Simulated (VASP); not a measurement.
# BaIrO3 (Pm-3m) in VASP: notebook

BaIrO3 is run at these levels: r2SCAN; tasks: single point.

All numbers are computed with VASP 6.6.1; they aren't measurements. Logs are shortened: lines on timing, memory, paths and dates and some standing lists are left out, and cuts for length are marked.

## 1. The cell of the first run

It takes space group Pm-3m (No. 221, cubic). Conventional cell: a = 3.943 Å, b = 3.943 Å, c = 3.943 Å, α = 90.00°, β = 90.00°, γ = 90.00°. Ba (site symmetry m-3m) has 12 O at 2.79 Å and 8 Ir at 3.41 Å within 3.7 Å. Within 2.6 Å of Ir (site symmetry m-3m) lie 6 O at 1.97 Å. O (site symmetry 4/mmm) has 2 Ir at 1.97 Å within 2.6 Å.

## 2. Single point, r2SCAN (volume scaled by 0.94)

File POSCAR:

```
BaIrO3
1.0
    3.9428518761      0.0000000000      0.0000000000
    0.0000000000      3.9428518761      0.0000000000
    0.0000000000      0.0000000000      3.9428518761
Ba Ir O
1 1 3
Direct
    0.5000000000      0.5000000000      0.5000000000
    0.0000000000      0.0000000000      0.0000000000
    0.5000000000      0.0000000000      0.0000000000
    0.0000000000      0.5000000000      0.0000000000
    0.0000000000      0.0000000000      0.5000000000
```

File INCAR.step1:

```
SYSTEM = BaIrO3
PREC     = Accurate       ! precision mode
ENCUT    = 520            ! plane-wave cutoff, eV
ISMEAR   = 0              ! smearing method
SIGMA    = 0.1            ! smearing width, eV
LREAL    = .False.        ! projectors in reciprocal space
LASPH    = .True.         ! aspherical terms in the spheres
NELM     = 100            ! most SCF steps
NBANDS   = 26             ! bands
GGA      = PE             ! functional
ALGO     = Normal         ! electronic algorithm
EDIFF    = 1E-4           ! SCF threshold, eV
LWAVE    = .True.         ! write WAVECAR
LCHARG   = .False.        ! write CHGCAR
```

File INCAR.step2:

```
SYSTEM = BaIrO3
PREC     = Accurate       ! precision mode
ENCUT    = 520            ! plane-wave cutoff, eV
EDIFF    = 1E-7           ! SCF threshold, eV
ISMEAR   = 0              ! smearing method
SIGMA    = 0.1            ! smearing width, eV
LREAL    = .False.        ! projectors in reciprocal space
LASPH    = .True.         ! aspherical terms in the spheres
NELM     = 100            ! most SCF steps
ALGO     = Normal         ! electronic algorithm
ISIF     = 2              ! what is computed and relaxed
LWAVE    = .False.        ! write WAVECAR
LCHARG   = .False.        ! write CHGCAR
METAGGA  = R2SCAN         ! meta-GGA
LMIXTAU  = .True.       
NBANDS   = 26             ! bands
ISTART   = 1
```

File KPOINTS:

```
Automatic mesh
0
Gamma
  10 10 10
  0 0 0
```

Potentials or basis: VASP PAW PBE potentials, release 64 (Ba_sv, Ir, O).

The run is started by

```console
> cat potpaw_PBE.64/Ba_sv/POTCAR potpaw_PBE.64/Ir/POTCAR potpaw_PBE.64/O/POTCAR > POTCAR
> cp INCAR.step1 INCAR
> mpirun -np 1 vasp_std > vasp.out
> cp INCAR.step2 INCAR
> mpirun -np 1 vasp_std > vasp.out
```

OUTCAR:

```text
SYSTEM = BaIrO3
   PREC = Accurate
   ENCUT = 520
   EDIFF = 1E-7
   ISMEAR = 0
   LREAL = .False.
   LASPH = .True.
   NELM = 100
   ISIF = 2
   METAGGA = R2SCAN
   ISTART = 1

 ion  position               nearest neighbor table
   1  0.500  0.500  0.500-   3 2.79   4 2.79   5 2.79   3 2.79   4 2.79   3 2.79   5 2.79   3 2.79
                             4 2.79   5 2.79   4 2.79   5 2.79   2 3.41   2 3.41   2 3.41   2 3.41
   2  0.000  0.000  0.000-   3 1.97   4 1.97   5 1.97   5 1.97   4 1.97   3 1.97   1 3.41   1 3.41
                             1 3.41   1 3.41   1 3.41   1 3.41   1 3.41   1 3.41
   3  0.500  0.000  0.000-   2 1.97   2 1.97   1 2.79   1 2.79   1 2.79   1 2.79
   4  0.000  0.500  0.000-   2 1.97   2 1.97   1 2.79   1 2.79   1 2.79   1 2.79
   5  0.000  0.000  0.500-   2 1.97   2 1.97   1 2.79   1 2.79   1 2.79   1 2.79

  LATTYP: Found a simple cubic cell.
 ALAT       =     3.9428518761

  Lattice vectors:

 A1 = (   3.9428518761,   0.0000000000,   0.0000000000)
 A2 = (   0.0000000000,   3.9428518761,   0.0000000000)
 A3 = (   0.0000000000,   0.0000000000,   3.9428518761)

Analysis of symmetry for initial positions (statically):
=====================================================================
 Subroutine PRICEL returns:
 Original cell was already a primitive cell.

 Routine SETGRP: Setting up the symmetry group for a
 simple cubic supercell.

 Subroutine GETGRP returns: Found 48 space group operations
 (whereof 48 operations were pure point group operations)
 out of a pool of 48 trial point group operations.

The static configuration has the point symmetry O_h .

Analysis of symmetry for dynamics (positions and initial velocities):
=====================================================================
 Subroutine PRICEL returns:
 Original cell was already a primitive cell.

 Routine SETGRP: Setting up the symmetry group for a
 simple cubic supercell.

 Subroutine GETGRP returns: Found 48 space group operations
 (whereof 48 operations were pure point group operations)
 out of a pool of 48 trial point group operations.

The dynamic configuration has the point symmetry O_h .

 Subroutine INISYM returns: Found 48 space group operations
 (whereof 48 operations are pure point group operations),
 and found     1 'primitive' translations

----------------------------------------------------------------------------------------

                                     Primitive cell

  volume of cell :      61.2959

  direct lattice vectors                    reciprocal lattice vectors
     3.942851876  0.000000000  0.000000000     0.253623527  0.000000000  0.000000000
     0.000000000  3.942851876  0.000000000     0.000000000  0.253623527  0.000000000
     0.000000000  0.000000000  3.942851876     0.000000000  0.000000000  0.253623527

  length of vectors
     3.942851876  3.942851876  3.942851876     0.253623527  0.253623527  0.253623527

  position of ions in fractional coordinates (direct lattice)
     0.500000000  0.500000000  0.500000000
     0.000000000  0.000000000  0.000000000
     0.500000000  0.000000000  0.000000000
     0.000000000  0.500000000  0.000000000
     0.000000000  0.000000000  0.500000000

  ion indices of the primitive-cell ions
   primitive index   ion index
                 1           1
                 2           2
                 3           3
                 4           4
                 5           5

----------------------------------------------------------------------------------------

 KPOINTS: Automatic mesh

Automatic generation of k-mesh.
 Grid dimensions read from file:
 generate k-points for:   10   10   10

 Generating k-lattice:

  Cartesian coordinates                     Fractional coordinates (reciprocal lattice)
     0.025362353  0.000000000  0.000000000     0.100000000  0.000000000  0.000000000
     0.000000000  0.025362353  0.000000000     0.000000000  0.100000000  0.000000000
     0.000000000  0.000000000  0.025362353     0.000000000  0.000000000  0.100000000

  Length of vectors
     0.025362353  0.025362353  0.025362353

  Shift w.r.t. Gamma in fractional coordinates (k-lattice)
     0.000000000  0.000000000  0.000000000

 Subroutine IBZKPT returns following result:
 ===========================================

 Found     56 irreducible k-points:

 Following reciprocal coordinates:
            Coordinates               Weight
  0.000000  0.000000  0.000000      1.000000
  0.100000  0.000000  0.000000      6.000000
  0.200000  0.000000  0.000000      6.000000
  0.300000  0.000000  0.000000      6.000000
  0.400000  0.000000  0.000000      6.000000
  0.500000  0.000000  0.000000      3.000000
[... 16 lines left out ...]
  0.200000  0.100000  0.100000     24.000000
  0.300000  0.100000  0.100000     24.000000
 [... further k-points ...]
   k-points           NKPTS =     56   k-points in BZ     NKDIM =     56   number of bands    NBANDS=     26
   number of dos      NEDOS =    301   number of ions     NIONS =      5
   total plane-waves  NPLWV =  27000
   dimension x,y,z NGX =    30 NGY =   30 NGZ =   30
   dimension x,y,z NGXF=    60 NGYF=   60 NGZF=   60
   ions per type =               1   1   3
   NGX,Y,Z   is equivalent  to a cutoff of  12.65, 12.65, 12.65 a.u.
   NGXF,Y,Z  is equivalent  to a cutoff of  25.30, 25.30, 25.30 a.u.
 SYSTEM =  BaIrO3
   PREC   = accura    normal or accurate (medium, high low for compatibility)
   ISTART =      1    job   : 0-new  1-cont  2-samecut
   ICHARG =      0    charge: 1-file 2-atom 10-const
   ISPIN  =      1    spin polarized calculation?
   LNONCOLLINEAR =      F non collinear calculations
   LSORBIT =      F    spin-orbit coupling
   LASPH  =      T    aspherical Exc in radial PAW
   ENCUT  =  520.0 eV  38.22 Ry    6.18 a.u.   7.33  7.33  7.33*2*pi/ulx,y,z
   NELM   =    100;   NELMIN=  2; NELMDL=  0     # of ELM steps
   EDIFF  = 0.1E-06   stopping-criterion for ELM
   LREAL  =      F    real-space projection
   EDIFFG = 0.1E-05   stopping-criterion for IOM
   NSW    =      0    number of steps for IOM
   IBRION =     -1    ionic relax: 0-MD 1-quasi-New 2-CG
   NFREE  =      0    steps in history (QN), initial steepest desc. (CG)
   ISIF   =      2    stress and relaxation
   ISYM   =      2    0-nonsym 1-usesym 2-fastsym
   POTIM  = 0.5000    time-step for ionic-motion
   TEBEG  =    0.0;   TEEND  =   0.0 temperature during run
   PSTRESS=    0.0 pullay stress
   NELECT =      37.0000    total number of electrons
   NUPDOWN=      -1.0000    fix difference up-down
   EMIN   =  10.00;   EMAX   =-10.00  energy-range for DOS
   EFERMI =   0.00;   METHOD = LEGACY
   ISMEAR =     0;   SIGMA  =   0.10  broadening in eV -4-tet -1-fermi 0-gaus
   EFERMI_NEDOS =   21; number of points for ismear=-14 and -15
   IALGO  =     38    algorithm
   IMIX   =      4    mixing-type and parameters
     AMIX     =   0.40;   BMIX     =  1.00
     AMIX_MAG =   1.60;   BMIX_MAG =  1.00
  volume/ion in A,a.u.               =      12.26        82.73
  Fermi-wavevector in a.u.,A,eV,Ry     =   1.383561  2.614551 26.044826  1.914241
  Thomas-Fermi vector in A             =   2.508147
   LORBIT       =      0    0 simple, 1 ext, 2 COOP (PROOUT), +10 PAW based schemes
   METAGGA = R2SCAN    functional components
   LHFCALC =     F    Hartree Fock is set to
   AEXX    =    0.0000 exact exchange contribution
   IVDW    =     0    specifies the selected vdW correction
   LEPSILON=     F    determine dielectric tensor
   LRPA    =     F    only Hartree local field effects (RPA)
 non-spin polarized calculation
 Gauss-broadening in eV      SIGMA  =   0.10
  energy-cutoff  :      520.00
  volume of cell :       61.30
 maximum number of plane-waves:      1671
 NGX is ok and might be reduce to    30
   NGX = 15   NGY = 15   NGZ = 15

 number of electron      36.9999993 magnetization

 Free energy of the ion-electron system (eV)
  ---------------------------------------------------
  ext. energy  EPLUGINS =         0.00000000
  ---------------------------------------------------
  free energy    TOTEN  =      -104.77875678 eV

  energy without entropy =     -104.76451511  energy(sigma->0) =     -104.77163594

 E-fermi :   5.7964     XC(G=0): -12.5998

 val. band max:        5.7841587401   @ k =   0.5000   0.0000   0.0000
 cond. band min:       5.8011049671   @ k =   0.4000   0.4000   0.0000
 fundamental gap:      0.0169462271
 Fermi energy:         5.7963979777

 k-point     1 :       0.0000    0.0000    0.0000
  band No.  band energies     occupation
      1     -21.5728      2.00000
      2     -15.0428      2.00000
      3     -14.3884      2.00000
      4     -14.3884      2.00000
      5      -6.3357      2.00000
      6      -6.3357      2.00000
[... 18 lines left out ...]
     25      13.3377      0.00000
     26      13.3377      0.00000

 k-point     2 :       0.1000    0.0000    0.0000
  band No.  band energies     occupation
      1     -21.5560      2.00000
      2     -15.0457      2.00000
      3     -14.3853      2.00000
      4     -14.3656      2.00000
      5      -6.3190      2.00000
      6      -6.3190      2.00000
[... 18 lines left out ...]
     25      13.2875      0.00000
     26      13.4576      0.00000

 k-point     3 :       0.2000    0.0000    0.0000
  band No.  band energies     occupation
      1     -21.5114      2.00000
      2     -15.0887      2.00000
      3     -14.3767      2.00000
      4     -14.2615      2.00000
      5      -6.2747      2.00000
      6      -6.2747      2.00000
[... 572 lines left out ...]
 k-point    23 :       0.2000    0.1000    0.1000
  band No.  band energies     occupation
      1     -21.4823      2.00000
      2     -15.0357      2.00000
      3     -14.3447      2.00000
      4     -14.2752      2.00000
      5      -6.3340      2.00000
      6      -6.3205      2.00000
[... 18 lines left out ...]
     25      13.4708      0.00000
     26      13.7944      0.00000

 k-point    24 :       0.3000    0.1000    0.1000
  band No.  band energies     occupation
      1     -21.4294      2.00000
      2     -15.1000      2.00000
      3     -14.3308      2.00000
      4     -14.1020      2.00000
      5      -6.2994      2.00000
      6      -6.2643      2.00000
[... 18 lines left out ...]
     25      13.5792      0.00000
     26      14.0024      0.00000

 [... further k-points ...]

------------------------ aborting loop because EDIFF is reached ----------------------------------------

  FORCE on cell =-STRESS in cart. coord.  units (eV):
  Direction    XX          YY          ZZ          XY          YZ          ZX
  --------------------------------------------------------------------------------------
  -------------------------------------------------------------------------------------
  Total        6.8858492      6.8858492      6.8858492      0.0000000      0.0000000     -0.0000000
  in kB      179.9851616    179.9851616    179.9851616      0.0000000      0.0000000     -0.0000000
  external PRESSURE =     179.9851616 kB  Pullay stress =       0.0000000 kB

 VOLUME and BASIS-vectors are now :
 -----------------------------------------------------------------------------
  energy-cutoff  :      520.00
  volume of cell :       61.30
      direct lattice vectors                 reciprocal lattice vectors
     3.942851876  0.000000000  0.000000000     0.253623527  0.000000000  0.000000000
     0.000000000  3.942851876  0.000000000     0.000000000  0.253623527  0.000000000
     0.000000000  0.000000000  3.942851876     0.000000000  0.000000000  0.253623527

 POSITION                                       TOTAL-FORCE (eV/Angst)
 -----------------------------------------------------------------------------------
      1.97143      1.97143      1.97143         0.000000      0.000000      0.000000
      0.00000      0.00000      0.00000         0.000000      0.000000      0.000000
      1.97143      0.00000      0.00000         0.000000      0.000000      0.000000
      0.00000      1.97143      0.00000         0.000000      0.000000      0.000000
      0.00000      0.00000      1.97143         0.000000      0.000000      0.000000
 -----------------------------------------------------------------------------------
    total drift:                                0.000000     -0.000000      0.000000

  FREE ENERGIE OF THE ION-ELECTRON SYSTEM (eV)
  ---------------------------------------------------
  free  energy   TOTEN  =      -104.7787567795 eV

  energy  without entropy=     -104.7645151068  energy(sigma->0) =     -104.77163594
```

It took 5.1 min on 1 thread of Oxide Virtual Turin-like, shared host; peak memory 0.2 GiB.

Results:

```
Free energy : -104.7788 eV
Pressure    : 18.0 GPa
```

Caveat: the PAW data sets were made with another functional, which shifts forces and pressure a little; spin-orbit coupling is left out, which moves the levels of the heavy elements; an odd number of electrons without spin polarisation forces a metal; a magnetic or distorted state may lie lower.

(Part 1 of 2 ends here.)
